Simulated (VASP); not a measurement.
# Band-edge properties of CaC2, part 9 of 11

Wanted: where the band edges of CaC2 lie, how heavy the carriers are and how strain moves the gap. The start is a computed cell from the Materials Project.

VASP 6.6.1, plane waves and PAW; the level of theory is named at each step.

So far. Step 16 (Bands of the strained cell, strain along x 0.5 %): The run ends at a pressure of -2.07 GPa, with forces up to 1.8e-4 eV/Å. Step 18 (Bands of the strained cell): The run ends at a pressure of -1.63 GPa, with forces up to 0.0034 eV/Å.

### Step 20. Bands of the strained cell

Level of this step: PBEsol; plane waves and PAW (Ca_sv, C) (VASP).

File INCAR:

```
SYSTEM = CaC2
PREC = Accurate
ENCUT = 520
EDIFF = 1E-06
NELM = 100
ISMEAR = 0
SIGMA = 0.02
LREAL = .FALSE.
ALGO = Normal
GGA = PS
NBANDS = 22
LORBIT = 11
LWAVE = .FALSE.
LCHARG = .FALSE.
KPAR = 4
ISIF = 2
```

File POSCAR:

```
CaC2
1.0
   -1.9342990000      1.9439704950      3.2021110000
    1.9342990000     -1.9439704950      3.2021110000
    1.9342990000      1.9439704950     -3.2021110000
Ca C
1 2
Direct
    0.0000000000      0.0000000000      0.0000000000
    0.5986632771      0.5986632771      0.0000000000
    0.4013367229      0.4013367229      0.0000000000
```

File KPOINTS:

```
Automatic mesh
0
Gamma
10 10 10
0 0 0
```

File KPOINTS_OPT:

```
Line mode
16
Line-mode
Reciprocal
  0.00000000   0.00000000   0.00000000 GAMMA
 -0.34122512   0.34122512   0.34122512 X

 -0.34122512   0.34122512   0.34122512 X
 -0.18336478   0.18336478   0.49908547 L

 -0.18336478   0.18336478   0.49908547 L
  0.00000000   0.00000000   0.50000000 T

  0.00000000   0.00000000   0.50000000 T
  0.25000000   0.25000000   0.25000000 W

  0.25000000   0.25000000   0.25000000 W
  0.00000000   0.50000000   0.00000000 R

  0.00000000   0.50000000   0.00000000 R
  0.34122512   0.65877488  -0.34122512 X1

  0.34122512   0.65877488  -0.34122512 X1
  0.50000000   0.50000000  -0.50000000 Z

  0.50000000   0.50000000  -0.50000000 Z
  0.00000000   0.00000000   0.00000000 GAMMA

  0.00000000   0.00000000   0.00000000 GAMMA
  0.34213965  -0.34213965   0.34213965 Y

  0.34213965  -0.34213965   0.34213965 Y
  0.50000000   0.00000000   0.00000000 S

  0.50000000   0.00000000   0.00000000 S
  0.25000000   0.25000000   0.25000000 W

  0.18336478  -0.18336478   0.50091453 L1
  0.34213965  -0.34213965   0.34213965 Y

  0.65786035   0.34213965  -0.34213965 Y1
  0.50000000   0.50000000  -0.50000000 Z
```

The projector-augmented-wave data sets are Ca_sv and C (PBE family, release 64).

Command:

```console
> mpirun -np 4 vasp_std
```

The program printed:

```text
[... set-up lines as in an earlier step ...]
 entering main loop
       N       E                     dE             d eps       ncg     rms          rms(c)
DAV:   1     0.116924698930E+03    0.11692E+03   -0.84314E+03  7524   0.776E+02
DAV:   2    -0.175951823257E+02   -0.13452E+03   -0.12721E+03  8768   0.218E+02
DAV:   3    -0.233773796815E+02   -0.57822E+01   -0.57232E+01  9368   0.433E+01
DAV:   4    -0.235751613979E+02   -0.19778E+00   -0.19760E+00 10702   0.680E+00
[...]
DAV:  11    -0.211570439244E+02   -0.11627E-03   -0.32389E-04  8466   0.979E-02    0.358E-02
DAV:  12    -0.211570130320E+02    0.30892E-04   -0.59739E-05  8424   0.412E-02    0.738E-03
DAV:  13    -0.211570135547E+02   -0.52277E-06   -0.44354E-06  8682   0.117E-02
   1 F= -.21157014E+02 E0= -.21157014E+02  d E =-.207892E-76
 Start KPOINTS_OPT (optional k-point list driver)
k-point batch [1-171\208]
       N       E                     dE             ncg
DAV:   1    -0.136191346700E+05   -0.10328E+06     7524
DAV:   2    -0.357258757344E+05   -0.22107E+05     8776
DAV:   3    -0.366268801347E+05   -0.90100E+03     9296
DAV:   4    -0.366589918915E+05   -0.32112E+02    10528
DAV:   5    -0.366591309758E+05   -0.13908E+00     9250
DAV:   6    -0.366591333580E+05   -0.23822E-02    10400
DAV:   7    -0.366591334030E+05   -0.44959E-04     8076
DAV:   8    -0.366591334046E+05   -0.15820E-05     5856
DAV:   9    -0.366591334047E+05   -0.14034E-06     5454
k-point batch [172-208\208]
       N       E                     dE             ncg
DAV:   1     0.691014442162E+05   -0.25888E+05     1628
DAV:   2     0.643182791508E+05   -0.47832E+04     1934
DAV:   3     0.641244739204E+05   -0.19381E+03     1958
DAV:   4     0.641170600769E+05   -0.74138E+01     2366
DAV:   5     0.641170319084E+05   -0.28168E-01     2038
DAV:   6     0.641170315212E+05   -0.38719E-03     2288
DAV:   7     0.641170315179E+05   -0.33384E-05     1840
DAV:   8     0.641170315178E+05   -0.10693E-06     1286
```

Run time: 79 s. Hardware: 4 MPI ranks of AMD EPYC 7R43, shared host; peak memory 1.3 GiB.

OUTCAR, selected parts (step 20):

```text
  Total       -0.5041660     -0.6096430     -0.7487202      0.0000000      0.0000000      0.0000000
  in kB      -16.7715981    -20.2804005    -24.9069448      0.0000000      0.0000000      0.0000000
  external PRESSURE =     -20.6529811 kB  Pullay stress =       0.0000000 kB

 POSITION                                       TOTAL-FORCE (eV/Angst)
 -----------------------------------------------------------------------------------
      0.00000      0.00000      0.00000         0.000000      0.000000      0.000000
      0.00000      0.00000      3.83397         0.000000     -0.000000     -0.000206
      0.00000      0.00000      2.57025        -0.000000      0.000000      0.000206
 -----------------------------------------------------------------------------------
    total drift:                                0.000000      0.000000     -0.000000

  FREE ENERGIE OF THE ION-ELECTRON SYSTEM (eV)
  ---------------------------------------------------
  free  energy   TOTEN  =       -21.1570135547 eV

  energy  without entropy=      -21.1570135547  energy(sigma->0) =      -21.15701355

[... 2 parts as in an earlier step ...]

[... 1 further part left out ...]
[key lines of the parts left out:]
E-fermi :   1.6364
```

The electronic bands at the labelled points (eV, zero at the valence-band top; v1 is the highest filled band, c1 the lowest empty one):

```tsv
point	v4	v3	v2	v1	c1	c2	c3	c4
Γ	-2.70	-2.26	-0.97	-0.96	3.09	3.14	4.31	5.11
0.47 of the way	-3.03	-2.88	-1.51	-1.18	3.34	3.83	5.64	6.59
X	-4.12	-2.73	-1.82	-0.40	4.89	5.36	6.06	6.83
0.47 of the way	-4.03	-2.63	-1.97	-0.45	4.23	5.20	6.38	6.81
L	-3.71	-2.51	-2.14	-0.63	2.79	6.01	6.08	6.66
0.53 of the way	-3.26	-2.69	-1.80	-0.91	1.57	5.82	6.62	6.95
T	-3.07	-2.74	-1.57	-1.06	1.17	5.76	6.45	7.21
0.53 of the way	-3.35	-2.62	-1.90	-0.67	1.88	4.76	6.55	7.21
W	-3.52	-2.33	-2.32	-0.39	3.22	3.23	6.71	7.19
0.53 of the way	-4.00	-2.29	-2.08	-0.61	3.88	4.07	6.64	7.14
R	-4.30	-2.36	-1.83	-0.82	4.75	5.78	6.05	6.30
0.47 of the way	-4.16	-2.64	-1.83	-0.65	4.82	5.71	5.81	6.42
X1	-4.12	-2.73	-1.82	-0.40	4.89	5.36	6.06	6.83
0.53 of the way	-4.45	-1.96	-1.68	-0.10	3.62	6.30	6.56	6.62
Z	-4.55	-1.62	-1.59	-0.01	3.16	5.79	6.28	6.66
0.53 of the way	-4.18	-1.34	-1.31	-0.43	3.72	4.52	4.55	5.64
Γ	-2.70	-2.26	-0.97	-0.96	3.09	3.14	4.31	5.11
0.47 of the way	-3.03	-2.90	-1.49	-1.18	3.35	3.87	5.63	6.58
Y	-4.13	-2.74	-1.78	-0.40	4.85	5.39	6.08	6.82
0.47 of the way	-4.14	-2.70	-1.80	-0.62	4.88	5.67	5.74	6.49
S	-4.31	-2.36	-1.80	-0.83	4.77	5.81	6.06	6.25
0.47 of the way	-4.01	-2.29	-2.08	-0.61	3.89	4.08	6.60	7.15
W	-3.52	-2.33	-2.32	-0.39	3.22	3.23	6.71	7.19
jump to L1	-3.71	-2.51	-2.14	-0.63	2.79	6.01	6.08	6.66
0.53 of the way	-4.04	-2.63	-1.95	-0.45	4.25	5.18	6.38	6.79
Y	-4.13	-2.74	-1.78	-0.40	4.85	5.39	6.08	6.82
```

Of the projections kept (Ca, C), the largest for each band there; the rest of the weight can lie on other orbitals:

```tsv
point	v4	v3	v2	v1	c1	c2	c3	c4
Γ	C 0.88	C 0.99	C 0.98	C 0.98	Ca 0.56	Ca 0.56	Ca 1.00	Ca 0.86
X	C 0.90	C 0.88	C 0.89	C 0.87	Ca 0.90	C 0.78	Ca 0.59	Ca 0.86
L	C 0.92	C 0.89	C 0.89	C 0.87	C 0.55	Ca 0.68	Ca 0.90	Ca 0.95
T	C 0.96	C 0.89	C 0.94	C 0.87	Ca 0.56	Ca 0.67	Ca 0.95	Ca 1.00
W	C 0.92	C 0.90	C 0.89	C 0.94	C 0.51	C 0.51	Ca 0.94	Ca 0.99
R	C 0.89	C 0.88	C 0.87	C 0.93	C 0.97	C 0.98	Ca 0.91	Ca 0.93
```

For the least gap on mesh and path, step 8 gave 1.14 eV; this run, with strain along y 0.5 %, gives 1.17 eV.

### Step 21. Strained cell, atoms relaxed

INCAR: that of step 20 with these lines changed.

```diff
@@ -10,3 +10,3 @@
 GGA = PS
-NBANDS = 22
+NBANDS = 15
 LORBIT = 11
@@ -15,2 +15,5 @@
 KPAR = 4
+IBRION = 2
+NSW = 30
 ISIF = 2
+EDIFFG = -0.003
```

File POSCAR:

```
CaC2
1.0
   -1.9342990000      1.9342990000      3.1861004450
    1.9342990000     -1.9342990000      3.1861004450
    1.9342990000      1.9342990000     -3.1861004450
Ca C
1 2
Direct
    0.0000000000      0.0000000000      0.0000000000
    0.5986632771      0.5986632771      0.0000000000
    0.4013367229      0.4013367229      0.0000000000
```

KPOINTS is that of step 20.

Command:

```console
> mpirun -np 4 vasp_std
```

The program printed:

```text
[... set-up lines as in an earlier step ...]
 entering main loop
       N       E                     dE             d eps       ncg     rms          rms(c)
DAV:   1     0.115728874129E+03    0.11573E+03   -0.88618E+03  3060   0.113E+03
DAV:   2    -0.175035066587E+02   -0.13323E+03   -0.12799E+03  3809   0.278E+02
DAV:   3    -0.233819191058E+02   -0.58784E+01   -0.58554E+01  4211   0.580E+01
DAV:   4    -0.236318499871E+02   -0.24993E+00   -0.24985E+00  4906   0.102E+01
[...]
DAV:  12    -0.211611208462E+02    0.54127E-04   -0.21671E-04  3844   0.105E-01    0.811E-03
DAV:  13    -0.211611224431E+02   -0.15969E-05   -0.20688E-05  4501   0.310E-02    0.485E-03
DAV:  14    -0.211611221513E+02    0.29186E-06   -0.63526E-07  2563   0.712E-03
   1 F= -.21161122E+02 E0= -.21161122E+02  d E =-.211611E+02
[...]
N       E                     dE             d eps       ncg     rms          rms(c)
DAV:   1    -0.211307334200E+02    0.30389E-01   -0.29369E+00  3060   0.100E+01    0.661E-01
[...]
DAV:   6    -0.211158455804E+02    0.27583E-05   -0.18958E-05  3795   0.288E-02    0.455E-03
DAV:   7    -0.211158452550E+02    0.32543E-06   -0.14553E-06  3049   0.661E-03
   2 F= -.21115845E+02 E0= -.21115845E+02  d E =0.452769E-01
 trial-energy change:    0.045277  1 .order    0.042757   -0.018167    0.103682
 step:   0.1346(harm=  0.1491)  dis= 0.00282  next Energy=   -21.162339 (dE=-0.122E-02)
[...]
N       E                     dE             d eps       ncg     rms          rms(c)
DAV:   1    -0.211732841754E+02   -0.57439E-01   -0.21804E+00  3060   0.860E+00    0.579E-01
DAV:   2    -0.211638276402E+02    0.94565E-02   -0.37677E-02  3858   0.118E+00    0.301E-01
DAV:   3    -0.211623895303E+02    0.14381E-02   -0.98694E-03  3851   0.506E-01    0.120E-01
DAV:   4    -0.211623901719E+02   -0.64160E-06   -0.14740E-03  3697   0.229E-01    0.562E-02
DAV:   5    -0.211623431689E+02    0.47003E-04   -0.30258E-04  3767   0.978E-02    0.972E-03
DAV:   6    -0.211623414209E+02    0.17480E-05   -0.20156E-05  3741   0.288E-02    0.334E-03
DAV:   7    -0.211623414587E+02   -0.37745E-07   -0.10551E-06  3047   0.574E-03
   3 F= -.21162341E+02 E0= -.21162341E+02  d E =-.121931E-02
[...]
reached required accuracy - stopping structural energy minimisation
```

It took 49 s on 4 MPI ranks; peak memory 0.77 GiB; 3.2 min of CPU time.

Parts of OUTCAR (step 21):

```text
  Total       -0.4543416     -0.4543416     -0.3901029      0.0000000      0.0000000      0.0000000
  in kB      -15.2660410    -15.2660410    -13.1075989      0.0000000      0.0000000      0.0000000
  external PRESSURE =     -14.5465603 kB  Pullay stress =       0.0000000 kB

 POSITION                                       TOTAL-FORCE (eV/Angst)
 -----------------------------------------------------------------------------------
      0.00000      0.00000     -0.00000        -0.000000     -0.000000     -0.000000
      0.00000      0.00000      3.81762         0.000000      0.000000      0.001657
      0.00000      0.00000      2.55458        -0.000000     -0.000000     -0.001657
 -----------------------------------------------------------------------------------
    total drift:                                0.000000     -0.000000      0.000000

  FREE ENERGIE OF THE ION-ELECTRON SYSTEM (eV)
  ---------------------------------------------------
  free  energy   TOTEN  =       -21.1623414587 eV

  energy  without entropy=      -21.1623414587  energy(sigma->0) =      -21.16234146

[... 2 parts as in an earlier step ...]

[... 2 further parts left out ...]
[key lines of the parts left out:]
E-fermi :   1.5315
```

The relaxation ends 0.4 meV an atom lower, with a largest force of 0.0017 eV/Å.

### Step 22. Bands of the strained cell

INCAR: that of step 21 with these lines changed.

```diff
@@ -10,3 +10,3 @@
 GGA = PS
-NBANDS = 15
+NBANDS = 22
 LORBIT = 11
@@ -15,5 +15,2 @@
 KPAR = 4
-IBRION = 2
-NSW = 30
 ISIF = 2
-EDIFFG = -0.003
```

File POSCAR:

```
CaC2
1.0
   -1.9342990000      1.9342990000      3.1861004450
    1.9342990000     -1.9342990000      3.1861004450
    1.9342990000      1.9342990000     -3.1861004450
Ca C
1 2
Direct
    0.0000000000      0.0000000000      0.0000000000
    0.5991055976      0.5991055976      0.0000000000
    0.4008944024      0.4008944024      0.0000000000
```

KPOINTS is that of step 21.

File KPOINTS_OPT:

```
Line mode
16
Line-mode
Reciprocal
  0.00000000   0.00000000   0.00000000 GAMMA
  0.00000000   0.00000000   0.50000000 X

  0.00000000   0.00000000   0.50000000 X
 -0.18428852   0.18428852   0.50000000 Y

 -0.18428852   0.18428852   0.50000000 Y
 -0.34214426   0.34214426   0.34214426 S

 -0.34214426   0.34214426   0.34214426 S
  0.00000000   0.00000000   0.00000000 GAMMA

  0.00000000   0.00000000   0.00000000 GAMMA
  0.50000000   0.50000000  -0.50000000 Z

  0.50000000   0.50000000  -0.50000000 Z
  0.34214426   0.65785574  -0.34214426 S1

  0.34214426   0.65785574  -0.34214426 S1
  0.00000000   0.50000000   0.00000000 N

  0.00000000   0.50000000   0.00000000 N
  0.25000000   0.25000000   0.25000000 P

  0.25000000   0.25000000   0.25000000 P
  0.50000000   0.50000000  -0.18428852 Y1

  0.50000000   0.50000000  -0.18428852 Y1
  0.50000000   0.50000000  -0.50000000 Z

  0.00000000   0.00000000   0.50000000 X
  0.25000000   0.25000000   0.25000000 P
```

Command:

```console
> mpirun -np 4 vasp_std
```

The program printed:

```text
[... set-up lines as in an earlier step ...]
 entering main loop
       N       E                     dE             d eps       ncg     rms          rms(c)
DAV:   1     0.115948670748E+03    0.11595E+03   -0.84138E+03  4488   0.777E+02
DAV:   2    -0.177620753564E+02   -0.13371E+03   -0.12618E+03  5188   0.218E+02
DAV:   3    -0.233860639831E+02   -0.56240E+01   -0.55703E+01  5540   0.429E+01
DAV:   4    -0.235760303822E+02   -0.18997E+00   -0.18974E+00  6392   0.669E+00
[...]
DAV:  11    -0.211623725548E+02   -0.11348E-03   -0.31661E-04  5026   0.972E-02    0.357E-02
DAV:  12    -0.211623418600E+02    0.30695E-04   -0.59219E-05  4992   0.414E-02    0.734E-03
DAV:  13    -0.211623423663E+02   -0.50631E-06   -0.43824E-06  5142   0.117E-02
   1 F= -.21162342E+02 E0= -.21162342E+02  d E =-.438939E-71
 Start KPOINTS_OPT (optional k-point list driver)
k-point batch [1-102\176]
       N       E                     dE             ncg
DAV:   1    -0.790520355792E+04   -0.57678E+05     4496
DAV:   2    -0.211336713063E+05   -0.13228E+05     5240
DAV:   3    -0.216676763601E+05   -0.53401E+03     5524
DAV:   4    -0.216858644936E+05   -0.18188E+02     6408
DAV:   5    -0.216859434525E+05   -0.78959E-01     5572
DAV:   6    -0.216859447787E+05   -0.13262E-02     6272
DAV:   7    -0.216859448092E+05   -0.30528E-04     4764
DAV:   8    -0.216859448103E+05   -0.10765E-05     3560
DAV:   9    -0.216859448104E+05   -0.80508E-07     3290
k-point batch [103-176\176]
       N       E                     dE             ncg
DAV:   1     0.106510859764E+05   -0.52772E+05     3256
DAV:   2     0.114782973137E+04   -0.95033E+04     3872
DAV:   3     0.761878823277E+03   -0.38595E+03     4026
DAV:   4     0.748769146819E+03   -0.13110E+02     4500
DAV:   5     0.748721856404E+03   -0.47290E-01     3916
DAV:   6     0.748721055353E+03   -0.80105E-03     4406
DAV:   7     0.748721040313E+03   -0.15040E-04     3494
DAV:   8     0.748721039823E+03   -0.48945E-06     2496
```

Run time: 50 s. Hardware: 4 MPI ranks; peak memory 1 GiB.

Parts of OUTCAR (step 22):

```text
  Total       -0.4420626     -0.4420626     -0.3902777      0.0000000      0.0000000      0.0000000
  in kB      -14.8534617    -14.8534617    -13.1134718      0.0000000      0.0000000      0.0000000
  external PRESSURE =     -14.2734650 kB  Pullay stress =       0.0000000 kB

 POSITION                                       TOTAL-FORCE (eV/Angst)
 -----------------------------------------------------------------------------------
      0.00000      0.00000      0.00000        -0.000000     -0.000000      0.000000
      0.00000      0.00000      3.81762         0.000000      0.000000     -0.002820
      0.00000      0.00000      2.55458         0.000000      0.000000      0.002820
 -----------------------------------------------------------------------------------
    total drift:                               -0.000000     -0.000000      0.000000

  FREE ENERGIE OF THE ION-ELECTRON SYSTEM (eV)
  ---------------------------------------------------
  free  energy   TOTEN  =       -21.1623423663 eV

  energy  without entropy=      -21.1623423663  energy(sigma->0) =      -21.16234237

[... 2 parts as in an earlier step ...]

[... 1 further part left out ...]
[key lines of the parts left out:]
E-fermi :   1.6766
```

The run ends at a pressure of -1.43 GPa, with forces up to 0.0028 eV/Å.

### Step 23. Strained cell, atoms relaxed

INCAR: that of step 22 with these lines changed.

```diff
@@ -10,3 +10,3 @@
 GGA = PS
-NBANDS = 22
+NBANDS = 15
 LORBIT = 11
@@ -15,2 +15,5 @@
 KPAR = 4
+IBRION = 2
+NSW = 30
 ISIF = 2
+EDIFFG = -0.003
```

File POSCAR:

```
CaC2
1.0
   -1.9342990000      1.9342990000      3.2181215550
    1.9342990000     -1.9342990000      3.2181215550
    1.9342990000      1.9342990000     -3.2181215550
Ca C
1 2
Direct
    0.0000000000      0.0000000000      0.0000000000
    0.5986632771      0.5986632771      0.0000000000
    0.4013367229      0.4013367229      0.0000000000
```

KPOINTS is that of step 22.

Command:

```console
> mpirun -np 4 vasp_std
```

The program printed:

```text
[... set-up lines as in an earlier step ...]
 entering main loop
       N       E                     dE             d eps       ncg     rms          rms(c)
DAV:   1     0.115625075492E+03    0.11563E+03   -0.89181E+03  3060   0.113E+03
DAV:   2    -0.175063407284E+02   -0.13313E+03   -0.12800E+03  3845   0.278E+02
DAV:   3    -0.232660090615E+02   -0.57597E+01   -0.57362E+01  4225   0.575E+01
DAV:   4    -0.235054307502E+02   -0.23942E+00   -0.23934E+00  4993   0.994E+00
[...]
DAV:  12    -0.211540732371E+02    0.69667E-04   -0.30444E-04  3858   0.116E-01    0.688E-03
DAV:  13    -0.211540756982E+02   -0.24611E-05   -0.19819E-05  4298   0.324E-02    0.481E-03
DAV:  14    -0.211540755176E+02    0.18055E-06   -0.52842E-07  2708   0.612E-03
   1 F= -.21154076E+02 E0= -.21154076E+02  d E =-.211541E+02
[...]
N       E                     dE             d eps       ncg     rms          rms(c)
DAV:   1    -0.211195664803E+02    0.34509E-01   -0.29726E+00  3060   0.101E+01    0.714E-01
[...]
DAV:   6    -0.211030070990E+02    0.21919E-05   -0.28593E-05  3681   0.344E-02    0.432E-03
DAV:   7    -0.211030070745E+02    0.24529E-07   -0.17286E-06  3631   0.701E-03
   2 F= -.21103007E+02 E0= -.21103007E+02  d E =0.510684E-01
 trial-energy change:    0.051068  1 .order    0.054080   -0.018045    0.126205
 step:   0.1402(harm=  0.1251)  dis= 0.00292  next Energy=   -21.155349 (dE=-0.127E-02)
[...]
N       E                     dE             d eps       ncg     rms          rms(c)
DAV:   1    -0.211679000381E+02   -0.64893E-01   -0.22161E+00  3060   0.875E+00    0.608E-01
DAV:   2    -0.211568196795E+02    0.11080E-01   -0.43879E-02  3900   0.123E+00    0.324E-01
DAV:   3    -0.211553765292E+02    0.14432E-02   -0.88530E-03  3851   0.484E-01    0.145E-01
DAV:   4    -0.211553586748E+02    0.17854E-04   -0.97473E-04  3802   0.190E-01    0.549E-02
DAV:   5    -0.211553376567E+02    0.21018E-04   -0.17311E-04  3718   0.746E-02    0.102E-02
DAV:   6    -0.211553352270E+02    0.24297E-05   -0.16049E-05  3809   0.261E-02    0.422E-03
DAV:   7    -0.211553349389E+02    0.28814E-06   -0.11661E-06  2648   0.597E-03
   3 F= -.21155335E+02 E0= -.21155335E+02  d E =-.125942E-02
[...]
reached required accuracy - stopping structural energy minimisation
```

Run time: 43 s. Hardware: 4 MPI ranks; peak memory 0.81 GiB.

OUTCAR, selected parts (step 23):

```text
  Total       -0.5002554     -0.5002554     -1.0382740      0.0000000      0.0000000      0.0000000
  in kB      -16.6415091    -16.6415091    -34.5392503      0.0000000      0.0000000      0.0000000
  external PRESSURE =     -22.6074228 kB  Pullay stress =       0.0000000 kB

 POSITION                                       TOTAL-FORCE (eV/Angst)
 -----------------------------------------------------------------------------------
      0.00000      0.00000      0.00000        -0.000000     -0.000000      0.000000
      0.00000      0.00000      3.85022        -0.000000     -0.000000      0.000753
      0.00000      0.00000      2.58603         0.000000      0.000000     -0.000753
 -----------------------------------------------------------------------------------
    total drift:                               -0.000000     -0.000000      0.000000

  FREE ENERGIE OF THE ION-ELECTRON SYSTEM (eV)
  ---------------------------------------------------
  free  energy   TOTEN  =       -21.1553349389 eV

  energy  without entropy=      -21.1553349389  energy(sigma->0) =      -21.15533494

[... 2 parts as in an earlier step ...]

[... 2 further parts left out ...]
[key lines of the parts left out:]
E-fermi :   1.5665
```

The relaxation ends 0.4 meV an atom lower, with a largest force of 7.5e-4 eV/Å.

(Continued in part 10 of 11.)

[Lines on the potential files, build, host, timing and source positions are cut from VASP's logs without a mark.]

[Logs are printed without paths, hosts, clocks, repeated set-up lines and the standing remarks that a program may print on its own settings, such as how far it seeks lower states.]

[Hosts, paths, dates, database ids (printed as entryN), source tags and the programs' standing remarks are cut or masked in the printed files.]

[In band tables of VASP the shares of atoms and orbitals are scaled to a sum of 1 inside the atoms' spheres.]
